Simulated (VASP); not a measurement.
A calculation with VASP 6.6.1 of SrMg5 (native input, structure from a POSCAR):

The input INCAR:

```
PREC     = Accurate       # precision mode
ENCUT    = 520            # plane-wave cutoff, eV
EDIFF    = 1E-6           # SCF threshold, eV
ISMEAR   = 0              # smearing method
SIGMA    = 0.02           # smearing width, eV
LREAL    = F              # projectors in reciprocal space
LASPH    = T              # aspherical terms in the spheres
NELM     = 60             # most SCF steps
ALGO     = Normal         # electronic algorithm
ISIF     = 2              # what is computed and relaxed
LWAVE    = F              # write WAVECAR
LCHARG   = F              # write CHGCAR
GGA      = RP             # functional
NBANDS   = 19             # bands
```

Contents of KPOINTS:

```
Automatic mesh
0
Gamma
  9 9 2
```

The input POSCAR:

```
SrMg5
1.0
    3.5219821007      0.0000000000      0.0000000000
   -1.7609910504      3.0501259709      0.0000000000
    0.0000000000      0.0000000000     15.3771860000
Sr Mg
1 5
Direct
    0.6666666667      0.3333333333      0.0000000000
    0.0000000000      0.0000000000      0.1928120000
    0.6666666667      0.3333333333      0.3458900000
    0.0000000000      0.0000000000      0.5000000000
    0.6666666667      0.3333333333      0.6541100000
    0.0000000000      0.0000000000      0.8071880000
```

Potentials or basis: VASP PAW PBE potentials, release 54 (Sr_sv, Mg).

Launch:

```console
$ cat potpaw_PBE.54/Sr_sv/POTCAR potpaw_PBE.54/Mg/POTCAR > POTCAR
$ mpirun -np 1 vasp_std > vasp.out
```

The cell comes from a database or a generator and needn't be the stable form of this composition.

Question: Write the same calculation in another form: ASE script, structure from a POSCAR.

Answer: As run:

The input run.py:

```python
from ase.calculators.vasp import Vasp
from ase.dft.bandgap import bandgap
from ase.io import read

atoms = read('POSCAR')
calc = Vasp(
    directory='calc',
    xc='rpbe',
    pp='PBE',
    setups='recommended',
    pp_version='54',
    prec='Accurate',
    encut=520,
    ediff=1e-06,
    ismear=0,
    sigma=0.02,
    lreal=False,
    lasph=True,
    nelm=80,
    algo='Normal',
    isif=2,
    lwave=False,
    lcharg=True,
    lelf=True,
    lvhar=True,
    kpts=[9, 9, 2],
    gamma=True,
)
atoms.calc = calc

print('energy (eV):', atoms.get_potential_energy())
print('free energy (eV):', atoms.get_potential_energy(force_consistent=True))
print('forces (eV/A):')
print(atoms.get_forces())
print('stress (eV/A^3, Voigt):', atoms.get_stress())
print('Fermi level (eV):', calc.get_fermi_level())
gap, top, bottom = bandgap(calc)
print('band gap (eV):', gap, 'from (spin, k, band)', top, 'to', bottom)
```

Contents of POSCAR:

```
SrMg5
1.0
    3.5219821007      0.0000000000      0.0000000000
   -1.7609910504      3.0501259709      0.0000000000
    0.0000000000      0.0000000000     15.3771860000
Sr Mg
1 5
Direct
    0.6666666667      0.3333333333      0.0000000000
    0.0000000000      0.0000000000      0.1928120000
    0.6666666667      0.3333333333      0.3458900000
    0.0000000000      0.0000000000      0.5000000000
    0.6666666667      0.3333333333      0.6541100000
    0.0000000000      0.0000000000      0.8071880000
```

Potentials or basis: VASP PAW PBE potentials, release 54 (Sr_sv, Mg).

Command:

```sh
$ python run.py
```

Both were run:

|  | native input, structure from a POSCAR | ASE script, structure from a POSCAR |
| --- | --- | --- |
| Pressure | 1.3 GPa | 1.3 GPa |
| Largest force | 0.094 eV/Å | 0.094 eV/Å |
| Band gap on the k mesh | none (metal or under the smearing width) | none (metal or under the smearing width) |

Keys that steer only the numerical path or the files written may differ.

Caveat: the PAW data sets were made with another functional, which shifts forces and pressure a little.

Cost: of two timed runs behind this (RPBE single point; inputs of 6 atoms), the shorter took 1.7 min of wall time and the longer 1.9 min, on one MPI rank of Intel Xeon Platinum 8259CL (Skylake/Cascade Lake). The hosts were shared with other jobs, which can slow a run.
